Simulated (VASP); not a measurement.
# AgBr: band edges, masses and strain, part 2 of 6

Aim: the gap of AgBr, the masses at its band edges and their response to strain. The start is a computed cell from the Materials Project.

VASP 6.6.1, plane waves and PAW; the level of theory is named at each step.

So far, least gap on mesh and path (eV): step 3 (bands on a dense mesh) 0.812.

### 4. Effective masses

Level of this step: LDA; plane waves and PAW (Ag, Br) (VASP).

Masses follow from the curvature at each edge; two step lengths test the parabola and the numerical noise.

The input, INCAR:

```
SYSTEM = AgBr
PREC = Accurate
ENCUT = 400
EDIFF = 1E-08
NELM = 100
ISMEAR = 0
SIGMA = 0.02
LREAL = .FALSE.
ALGO = Normal
GGA = CA
NBANDS = 15
LASPH = .TRUE.
LORBIT = 11
LWAVE = .FALSE.
LCHARG = .FALSE.
KPAR = 4
```

The input, POSCAR:

```
AgBr
1.0
    0.0000000000      3.1198960000      3.1198960000
    3.1198960000      0.0000000000      3.1198960000
    3.1198960000      3.1198960000      0.0000000000
Ag Br
1 1
Direct
    0.0000000000      0.0000000000      0.0000000000
    0.7500000000      0.7500000000      0.7500000000
```

The input, KPOINTS:

```
Automatic mesh
0
Gamma
8 8 8
0 0 0
```

The input, KPOINTS_OPT:

```
points round the band edges
26
Reciprocal
  0.0000000000   0.0000000000   0.0000000000 1
  0.0000000000   0.0000000000   0.0000000000 1
  0.0000000000  -0.0039723750  -0.0039723750 1
  0.0000000000   0.0039723750   0.0039723750 1
 -0.0039723750   0.0000000000  -0.0039723750 1
  0.0039723750   0.0000000000   0.0039723750 1
 -0.0039723750  -0.0039723750   0.0000000000 1
  0.0039723750   0.0039723750   0.0000000000 1
  0.0000000000  -0.0148964061  -0.0148964061 1
  0.0000000000   0.0148964061   0.0148964061 1
 -0.0148964061   0.0000000000  -0.0148964061 1
  0.0148964061   0.0000000000   0.0148964061 1
 -0.0148964061  -0.0148964061   0.0000000000 1
  0.0148964061   0.0148964061   0.0000000000 1
  0.0000000000  -0.0039723750  -0.0039723750 1
  0.0000000000   0.0039723750   0.0039723750 1
 -0.0039723750   0.0000000000  -0.0039723750 1
  0.0039723750   0.0000000000   0.0039723750 1
 -0.0039723750  -0.0039723750   0.0000000000 1
  0.0039723750   0.0039723750   0.0000000000 1
  0.0000000000  -0.0148964061  -0.0148964061 1
  0.0000000000   0.0148964061   0.0148964061 1
 -0.0148964061   0.0000000000  -0.0148964061 1
  0.0148964061   0.0000000000   0.0148964061 1
 -0.0148964061  -0.0148964061   0.0000000000 1
  0.0148964061   0.0148964061   0.0000000000 1
```

PAW data sets: Ag and Br (LDA family, release 64).

The run is started by

```sh
$ mpirun -np 4 vasp_std
```

The log of the run:

```text
[... set-up lines as in an earlier step ...]
 entering main loop
       N       E                     dE             d eps       ncg     rms          rms(c)
[... 11 cycles as in an earlier step ...]
DAV:  12    -0.627920954087E+01    0.21075E-06   -0.56908E-07  1087   0.806E-03    0.128E-03
DAV:  13    -0.627920958024E+01   -0.39373E-07   -0.11668E-07   996   0.264E-03    0.566E-04
DAV:  14    -0.627920958130E+01   -0.10627E-08   -0.33703E-09   771   0.888E-04
   1 F= -.62792096E+01 E0= -.62792096E+01  d E =-.227588E-21
 Start KPOINTS_OPT (optional k-point list driver)
k-point batch [1-26\26]
       N       E                     dE             ncg
DAV:   1     0.139983971212E+04    0.16602E+03      788
DAV:   2    -0.836837585780E+03   -0.22367E+04      927
DAV:   3    -0.927904274959E+03   -0.91067E+02      885
DAV:   4    -0.928403860180E+03   -0.49959E+00     1081
DAV:   5    -0.928409004139E+03   -0.51440E-02      920
DAV:   6    -0.928409101356E+03   -0.97217E-04     1109
DAV:   7    -0.928409103584E+03   -0.22283E-05     1039
DAV:   8    -0.928409103643E+03   -0.58545E-07     1086
DAV:   9    -0.928409103644E+03   -0.17772E-08      873
```

Wall time 26 s (4 MPI ranks of AMD EPYC 7R43, shared host); peak memory 0.53 GiB; 94 s of CPU time.

From OUTCAR (step 4):

```text
The static configuration has the point symmetry T_d .

 Found     29 irreducible k-points:

   NELECT =      18.0000    total number of electrons

 E-fermi :   1.3461

 k-point     1 :       0.0000    0.0000    0.0000
  band No.  band energies     occupation
    ...
      5      -1.2429      2.00000
      6      -1.2429      2.00000
      7       1.2193      2.00000
      8       1.2193      2.00000
      9       1.2193      2.00000
     10       2.0316      0.00000
     11       8.2799      0.00000
     12       8.2799      0.00000
     13       8.2799      0.00000
     14      12.0541      0.00000
    ...

 k-point     2 :       0.1250    0.0000    0.0000
  band No.  band energies     occupation
    ...
      5      -1.2471      2.00000
      6      -1.2471      2.00000
      7       0.6437      2.00000
      8       1.1321      2.00000
      9       1.1321      2.00000
     10       2.6711      0.00000
     11       7.8697      0.00000
     12       8.4316      0.00000
     13       8.4316      0.00000
     14      12.2921      0.00000
    ...

  Total       -1.3826639     -1.3826639     -1.3826639     -0.0000000      0.0000000      0.0000000
  in kB      -36.4734514    -36.4734514    -36.4734514     -0.0000000      0.0000000      0.0000000
  external PRESSURE =     -36.4734514 kB  Pullay stress =       0.0000000 kB

  FREE ENERGIE OF THE ION-ELECTRON SYSTEM (eV)
  ---------------------------------------------------
  free  energy   TOTEN  =        -6.2792095813 eV

  energy  without entropy=       -6.2792095813  energy(sigma->0) =       -6.27920958

[... 10 parts as in an earlier step ...]

[... 5 further parts left out ...]
```

This step gave:

```
SCF cycles           : 14
bands                : 15
irreducible k-points : 29
Fermi energy         : 1.346 eV
pressure             : -3.647 GPa
```

Central differences; holes have negative curvature. Effective masses along the Cartesian axes:

```csv
edge,band from the gap,direction,step (Å⁻¹),mass (electron masses)
VBM,-1,x,0.008,-1.031
VBM,-2,x,0.008,-1.03
VBM,-3,x,0.008,-0.2124
VBM,-1,y,0.008,-1.031
VBM,-2,y,0.008,-1.03
VBM,-3,y,0.008,-0.2124
VBM,-1,z,0.008,-1.031
VBM,-2,z,0.008,-1.03
VBM,-3,z,0.008,-0.2124
VBM,-1,x,0.03,-1.019
VBM,-2,x,0.03,-1.019
VBM,-3,x,0.03,-0.2169
VBM,-1,y,0.03,-1.019
VBM,-2,y,0.03,-1.019
VBM,-3,y,0.03,-0.2169
VBM,-1,z,0.03,-1.019
VBM,-2,z,0.03,-1.019
VBM,-3,z,0.03,-0.2169
CBM,1,x,0.008,0.1655
CBM,1,y,0.008,0.1655
CBM,1,z,0.008,0.1655
CBM,1,x,0.03,0.1685
CBM,1,y,0.03,0.1685
CBM,1,z,0.03,0.1685
```

The run ends at a pressure of -3.65 GPa.

### 5. Bands with spin-orbit coupling

This step: LDA, spin-orbit coupling; plane waves and PAW (Ag, Br) (VASP 6.6.1).

Spin-orbit coupling can split and shift the band edges, more so for heavy elements, so the bands are solved again with spinors.

The input, INCAR:

```
SYSTEM = AgBr
PREC = Accurate
ENCUT = 400
EDIFF = 1E-06
NELM = 100
ISMEAR = 0
SIGMA = 0.02
LREAL = .FALSE.
ALGO = Normal
GGA = CA
LNONCOLLINEAR = .TRUE.
MAGMOM = 0 0 0 0 0 0
NBANDS = 30
GGA_COMPAT = .FALSE.
LASPH = .TRUE.
LSORBIT = .TRUE.
LMAXMIX = 4
LORBIT = 11
LWAVE = .FALSE.
LCHARG = .FALSE.
KPAR = 4
ISIF = 2
```

POSCAR is that of step 4.

KPOINTS is that of step 4.

The input, KPOINTS_OPT:

```
Line mode
16
Line-mode
Reciprocal
  0.00000000   0.00000000   0.00000000 GAMMA
  0.50000000   0.00000000   0.50000000 X

  0.50000000   0.00000000   0.50000000 X
  0.50000000   0.25000000   0.75000000 W

  0.50000000   0.25000000   0.75000000 W
  0.37500000   0.37500000   0.75000000 K

  0.37500000   0.37500000   0.75000000 K
  0.00000000   0.00000000   0.00000000 GAMMA

  0.00000000   0.00000000   0.00000000 GAMMA
  0.50000000   0.50000000   0.50000000 L

  0.50000000   0.50000000   0.50000000 L
  0.62500000   0.25000000   0.62500000 U

  0.62500000   0.25000000   0.62500000 U
  0.50000000   0.25000000   0.75000000 W

  0.50000000   0.25000000   0.75000000 W
  0.50000000   0.50000000   0.50000000 L

  0.50000000   0.50000000   0.50000000 L
  0.37500000   0.37500000   0.75000000 K

  0.62500000   0.25000000   0.62500000 U
  0.50000000   0.00000000   0.50000000 X
```

The run is started by

```sh
$ mpirun -np 4 vasp_ncl
```

The log of the run:

```text
[... set-up lines as in an earlier step ...]
 entering main loop
       N       E                     dE             d eps       ncg     rms          rms(c)
DAV:   1     0.925903978018E+02    0.92590E+02   -0.68718E+03  2652   0.842E+02
DAV:   2    -0.139800512193E+01   -0.93988E+02   -0.89457E+02  2916   0.207E+02
DAV:   3    -0.639406387251E+01   -0.49961E+01   -0.49568E+01  3032   0.472E+01
DAV:   4    -0.644090628745E+01   -0.46842E-01   -0.46833E-01  2850   0.505E+00
DAV:   5    -0.644143999432E+01   -0.53371E-03   -0.53369E-03  3010   0.529E-01    0.545E+00
DAV:   6    -0.633743337538E+01    0.10401E+00   -0.20405E-01  2912   0.676E+00    0.386E+00
DAV:   7    -0.633315218601E+01    0.42812E-02   -0.69788E-02  2898   0.164E+00    0.171E+00
DAV:   8    -0.633115559044E+01    0.19966E-02   -0.34586E-03  2934   0.668E-01    0.652E-01
DAV:   9    -0.633099098036E+01    0.16461E-03   -0.51299E-04  2940   0.175E-01    0.125E-01
DAV:  10    -0.633097347523E+01    0.17505E-04   -0.71632E-05  2892   0.130E-01    0.257E-02
DAV:  11    -0.633098085572E+01   -0.73805E-05   -0.12533E-05  2946   0.338E-02    0.646E-03
DAV:  12    -0.633098094189E+01   -0.86168E-07   -0.47059E-07  2138   0.505E-03
   1 F= -.63309809E+01 E0= -.63309809E+01  d E =-.762230E-11  mag=     0.0000     0.0000     0.0000
 Start KPOINTS_OPT (optional k-point list driver)
k-point batch [1-43\160]
       N       E                     dE             ncg
DAV:   1     0.210334770289E+04   -0.15132E+05     2612
DAV:   2    -0.186735146075E+04   -0.39707E+04     2962
DAV:   3    -0.206644968863E+04   -0.19910E+03     3092
DAV:   4    -0.206829043539E+04   -0.18407E+01     2986
DAV:   5    -0.206831269491E+04   -0.22260E-01     3048
DAV:   6    -0.206831321699E+04   -0.52208E-03     3026
DAV:   7    -0.206831323283E+04   -0.15843E-04     3008
DAV:   8    -0.206831323328E+04   -0.45031E-06     2122
[...]
k-point batch [130-160\160]
       N       E                     dE             ncg
DAV:   1     0.681816578753E+04   -0.13498E+05     1892
DAV:   2     0.394730918469E+04   -0.28709E+04     2088
DAV:   3     0.380366505820E+04   -0.14364E+03     2254
DAV:   4     0.380232476693E+04   -0.13403E+01     2136
DAV:   5     0.380230871711E+04   -0.16050E-01     2236
DAV:   6     0.380230834600E+04   -0.37112E-03     2142
DAV:   7     0.380230833478E+04   -0.11211E-04     2176
DAV:   8     0.380230833446E+04   -0.32174E-06     1524
```

It took 4.7 min on 4 MPI ranks; peak memory 1.2 GiB; 19 min of CPU time.

From OUTCAR (step 5):

```text
   k-points           NKPTS =     43   k-points in BZ     NKDIM =     43   number of bands    NBANDS=     30

   NELECT =      18.0000    total number of electrons

 E-fermi :   1.3654

 k-point     1 :       0.0000    0.0000    0.0000
  band No.  band energies     occupation
    ...
     14       1.1291      1.00000
     15       1.2865      1.00000
     16       1.2865      1.00000
     17       1.2865      1.00000
     18       1.2865      1.00000
     19       2.0309      0.00000
     20       2.0309      0.00000
     21       8.0480      0.00000
     22       8.0480      0.00000
     23       8.3865      0.00000
    ...

  Total       -1.3863133     -1.3863133     -1.3863133     -0.0000000     -0.0000000      0.0000000
  in kB      -36.5697194    -36.5697194    -36.5697194     -0.0000000     -0.0000000      0.0000000
  external PRESSURE =     -36.5697194 kB  Pullay stress =       0.0000000 kB

  FREE ENERGIE OF THE ION-ELECTRON SYSTEM (eV)
  ---------------------------------------------------
  free  energy   TOTEN  =        -6.3309809419 eV

  energy  without entropy=       -6.3309809419  energy(sigma->0) =       -6.33098094

 Spin-Orbit-Coupling matrix elements
 Ion:    1  E_soc:     -0.0438517
 Ion:    2  E_soc:     -0.0600066

 magnetization (x)
# of ion       s       p       d       tot
------------------------------------------
    1        0.000   0.000  -0.000  -0.000
    2        0.000   0.000  -0.000  -0.000
--------------------------------------------------
tot          0.000   0.000  -0.000  -0.000

 magnetization (y)
# of ion       s       p       d       tot
------------------------------------------
    1        0.000   0.000   0.000   0.000
    2        0.000   0.000   0.000   0.000
--------------------------------------------------
tot          0.000   0.000   0.000   0.000

 magnetization (z)
# of ion       s       p       d       tot
------------------------------------------
    1        0.000  -0.000   0.000   0.000
    2       -0.000   0.000   0.000   0.000
--------------------------------------------------
tot         -0.000  -0.000   0.000   0.000

[... 7 parts as in an earlier step ...]

[... 10 further parts left out ...]
```

Numbers from this step:

```yaml
scf_cycles: 12
bands: 30
irreducible_k_points: 43
free_energy_toten: -6.331 eV
fermi_energy: 1.365 eV
pressure: -3.657 GPa
least_gap_on_mesh_and_path: 0.7414 eV
least_direct_gap_on_mesh_and_path: 0.7442 eV
valence_top_at_k: 0.03333, 0.03333, 0.03333
```

The spin moment in the PAW sphere vanishes on all atoms.

On-site spin-orbit energy by atom:

```csv
atom,on-site spin-orbit energy (eV)
Ag1,-0.0439
Br2,-0.0600
```

Electronic bands along the path, in eV, zero at the valence-band top; v1 is the highest filled band, c1 the lowest empty one:

```csv
point,v4,v3,v2,v1,c1,c2,c3,c4
Γ,0.00,0.00,0.00,0.00,0.74,0.74,6.76,6.76
0.47 of the way,-0.78,-0.78,-0.66,-0.66,2.70,2.70,5.46,5.46
X,-1.67,-1.67,-1.46,-1.46,4.01,4.01,4.63,4.63
0.47 of the way,-1.77,-1.71,-1.44,-1.32,4.48,4.50,4.75,4.84
W,-1.96,-1.92,-1.36,-1.20,4.93,5.10,5.53,5.57
0.53 of the way,-1.83,-1.69,-1.33,-1.18,4.70,4.79,5.25,5.32
K,-1.73,-1.57,-1.29,-1.18,4.48,4.51,5.17,5.27
0.53 of the way,-0.90,-0.84,-0.38,-0.30,2.73,2.75,6.05,6.10
Γ,0.00,0.00,0.00,0.00,0.74,0.74,6.76,6.76
0.47 of the way,-0.36,-0.36,-0.34,-0.24,2.16,2.16,6.17,6.17
L,-0.68,-0.68,-0.68,-0.68,2.97,2.97,6.57,6.57
0.47 of the way,-1.17,-1.13,-0.89,-0.82,3.70,3.75,6.07,6.11
U,-1.73,-1.57,-1.29,-1.18,4.48,4.51,5.17,5.27
0.47 of the way,-1.83,-1.69,-1.33,-1.18,4.70,4.79,5.25,5.32
W,-1.96,-1.92,-1.36,-1.20,4.93,5.10,5.53,5.57
0.47 of the way,-1.40,-1.35,-1.03,-0.94,4.10,4.18,5.90,5.94
L,-0.68,-0.68,-0.68,-0.68,2.97,2.97,6.57,6.57
0.47 of the way,-1.17,-1.13,-0.89,-0.82,3.70,3.75,6.07,6.11
K,-1.73,-1.57,-1.29,-1.18,4.48,4.51,5.17,5.27
jump to U,-1.73,-1.57,-1.29,-1.18,4.48,4.51,5.17,5.27
0.53 of the way,-1.76,-1.56,-1.46,-1.39,4.21,4.23,4.71,4.78
X,-1.67,-1.67,-1.46,-1.46,4.01,4.01,4.63,4.63
```

Of the projections kept (Ag, Br), the largest for each band there; the rest of the weight can lie on other orbitals:

```csv
point,v4,v3,v2,v1,c1,c2,c3,c4
Γ,Ag 0.52,Ag 0.52,Ag 0.52,Ag 0.52,Ag 0.71,Ag 0.71,Ag 0.72,Ag 0.72
X,Ag 0.75,Ag 0.75,Ag 0.72,Ag 0.72,Ag 0.73,Ag 0.73,Ag 0.68,Ag 0.68
W,Ag 0.76,Ag 0.76,Ag 0.74,Ag 0.79,Ag 0.59,Ag 0.57,Br 0.52,Br 0.52
K,Ag 0.75,Ag 0.84,Ag 0.66,Ag 0.70,Ag 0.68,Ag 0.69,Ag 0.52,Ag 0.51
Γ,Ag 0.52,Ag 0.52,Ag 0.52,Ag 0.52,Ag 0.71,Ag 0.71,Ag 0.72,Ag 0.72
L,Ag 0.63,Ag 0.63,Ag 0.54,Ag 0.54,Ag 0.73,Ag 0.73,Br 0.72,Br 0.72
```

### 6. Effective masses with spin-orbit coupling

The masses are taken again with the coupling, at the edges of the step before.

Changes to INCAR since step 5:

```diff
@@ -3,3 +3,3 @@
 ENCUT = 400
-EDIFF = 1E-06
+EDIFF = 1E-08
 NELM = 100
@@ -21,2 +21 @@
 KPAR = 4
-ISIF = 2
```

POSCAR is that of step 5.

KPOINTS is that of step 5.

The input, KPOINTS_OPT:

```
points round the band edges
26
Reciprocal
  0.0333333300   0.0333333300   0.0333333300 1
  0.0000000000   0.0000000000   0.0000000000 1
  0.0333333300   0.0293609550   0.0293609550 1
  0.0333333300   0.0373057050   0.0373057050 1
  0.0293609550   0.0333333300   0.0293609550 1
  0.0373057050   0.0333333300   0.0373057050 1
  0.0293609550   0.0293609550   0.0333333300 1
  0.0373057050   0.0373057050   0.0333333300 1
  0.0333333300   0.0184369239   0.0184369239 1
  0.0333333300   0.0482297361   0.0482297361 1
  0.0184369239   0.0333333300   0.0184369239 1
  0.0482297361   0.0333333300   0.0482297361 1
  0.0184369239   0.0184369239   0.0333333300 1
  0.0482297361   0.0482297361   0.0333333300 1
  0.0000000000  -0.0039723750  -0.0039723750 1
  0.0000000000   0.0039723750   0.0039723750 1
 -0.0039723750   0.0000000000  -0.0039723750 1
  0.0039723750   0.0000000000   0.0039723750 1
 -0.0039723750  -0.0039723750   0.0000000000 1
  0.0039723750   0.0039723750   0.0000000000 1
  0.0000000000  -0.0148964061  -0.0148964061 1
  0.0000000000   0.0148964061   0.0148964061 1
 -0.0148964061   0.0000000000  -0.0148964061 1
  0.0148964061   0.0000000000   0.0148964061 1
 -0.0148964061  -0.0148964061   0.0000000000 1
  0.0148964061   0.0148964061   0.0000000000 1
```

The run is started by

```sh
$ mpirun -np 4 vasp_ncl
```

The log of the run:

```text
[... set-up lines as in an earlier step ...]
 entering main loop
       N       E                     dE             d eps       ncg     rms          rms(c)
[... 11 cycles as in an earlier step ...]
DAV:  12    -0.633098094525E+01   -0.89524E-07   -0.50422E-07  2970   0.505E-03    0.212E-03
DAV:  13    -0.633098091204E+01    0.33203E-07   -0.21461E-07  2922   0.279E-03    0.107E-03
DAV:  14    -0.633098093157E+01   -0.19529E-07   -0.25342E-08  2910   0.137E-03    0.627E-04
DAV:  15    -0.633098093201E+01   -0.43542E-09   -0.28557E-09  2240   0.669E-04
   1 F= -.63309809E+01 E0= -.63309809E+01  d E =-.786246E-11  mag=     0.0000    -0.0000     0.0000
 Start KPOINTS_OPT (optional k-point list driver)
k-point batch [1-26\26]
       N       E                     dE             ncg
DAV:   1     0.173165760993E+04    0.15500E+04     1576
DAV:   2    -0.853622967049E+03   -0.25853E+04     1804
DAV:   3    -0.997616426358E+03   -0.14399E+03     1764
DAV:   4    -0.998880197834E+03   -0.12638E+01     1830
DAV:   5    -0.998893866112E+03   -0.13668E-01     1818
DAV:   6    -0.998894157513E+03   -0.29140E-03     1836
DAV:   7    -0.998894165623E+03   -0.81100E-05     1860
DAV:   8    -0.998894165874E+03   -0.25052E-06     1848
DAV:   9    -0.998894165880E+03   -0.68829E-08     1468
```

Elapsed: 2.7 min, on 4 MPI ranks; peak memory 1.2 GiB.

Parts of OUTCAR (step 6):

```text
   NELECT =      18.0000    total number of electrons

 E-fermi :   1.3657

 k-point     1 :       0.0000    0.0000    0.0000
  band No.  band energies     occupation
    ...
     14       1.1294      1.00000
     15       1.2869      1.00000
     16       1.2869      1.00000
     17       1.2869      1.00000
     18       1.2869      1.00000
     19       2.0311      0.00000
     20       2.0311      0.00000
     21       8.0481      0.00000
     22       8.0481      0.00000
     23       8.3866      0.00000
    ...

  Total       -1.3893884     -1.3893884     -1.3893884      0.0000000      0.0000000      0.0000000
  in kB      -36.6508370    -36.6508370    -36.6508370      0.0000000      0.0000000      0.0000000
  external PRESSURE =     -36.6508370 kB  Pullay stress =       0.0000000 kB

  FREE ENERGIE OF THE ION-ELECTRON SYSTEM (eV)
  ---------------------------------------------------
  free  energy   TOTEN  =        -6.3309809320 eV

  energy  without entropy=       -6.3309809320  energy(sigma->0) =       -6.33098093

 Spin-Orbit-Coupling matrix elements
 Ion:    1  E_soc:     -0.0438530
 Ion:    2  E_soc:     -0.0600063

 magnetization (x)
# of ion       s       p       d       tot
------------------------------------------
    1        0.000   0.000  -0.000   0.000
    2        0.000   0.000   0.000   0.000
--------------------------------------------------
tot          0.000   0.000  -0.000   0.000

 magnetization (y)
# of ion       s       p       d       tot
------------------------------------------
    1        0.000   0.000   0.000   0.000
    2        0.000   0.000  -0.000  -0.000
--------------------------------------------------
tot          0.000   0.000  -0.000   0.000

 magnetization (z)
# of ion       s       p       d       tot
------------------------------------------
    1       -0.000   0.000   0.000  -0.000
    2        0.000   0.000  -0.000  -0.000
--------------------------------------------------
tot         -0.000   0.000   0.000  -0.000

[... 10 parts as in an earlier step ...]

[... 8 further parts left out ...]
```

This step gave:

```yaml
scf_cycles: 15
fermi_energy: 1.366 eV
pressure: -3.665 GPa
```

The spin moment in the PAW sphere vanishes on all atoms.

On-site spin-orbit energy by atom:

```csv
atom,on-site spin-orbit energy (eV)
Ag1,-0.0439
Br2,-0.0600
```

Central differences; holes have negative curvature. Effective masses along the Cartesian axes:

```csv
edge,band from the gap,direction,step (Å⁻¹),mass (electron masses)
VBM,-1,x,0.008,-0.9669
VBM,-2,x,0.008,-1.009
VBM,-1,y,0.008,-0.9669
VBM,-2,y,0.008,-1.009
VBM,-1,z,0.008,-0.9669
VBM,-2,z,0.008,-1.009
VBM,-1,x,0.03,-1.121
VBM,-2,x,0.03,-1.022
VBM,-1,y,0.03,-1.121
VBM,-2,y,0.03,-1.022
VBM,-1,z,0.03,-1.121
VBM,-2,z,0.03,-1.022
CBM,1,x,0.008,0.1615
CBM,2,x,0.008,0.1615
CBM,1,y,0.008,0.1615
CBM,2,y,0.008,0.1615
CBM,1,z,0.008,0.1615
CBM,2,z,0.008,0.1615
CBM,1,x,0.03,0.1647
CBM,2,x,0.03,0.1647
CBM,1,y,0.03,0.1647
CBM,2,y,0.03,0.1647
CBM,1,z,0.03,0.1647
CBM,2,z,0.03,0.1647
```

(Continued in part 3 of 6.)

[Lines on the potential files, build, host, timing and source positions are cut from VASP's logs without a mark.]

[Logs are printed without paths, hosts, clocks, repeated set-up lines and the standing remarks that a program may print on its own settings, such as how far it seeks lower states.]

[Hosts, paths, dates, database ids (printed as entryN), source tags and the programs' standing remarks are cut or masked in the printed files.]

[In band tables of VASP the shares of atoms and orbitals are scaled to a sum of 1 inside the atoms' spheres.]
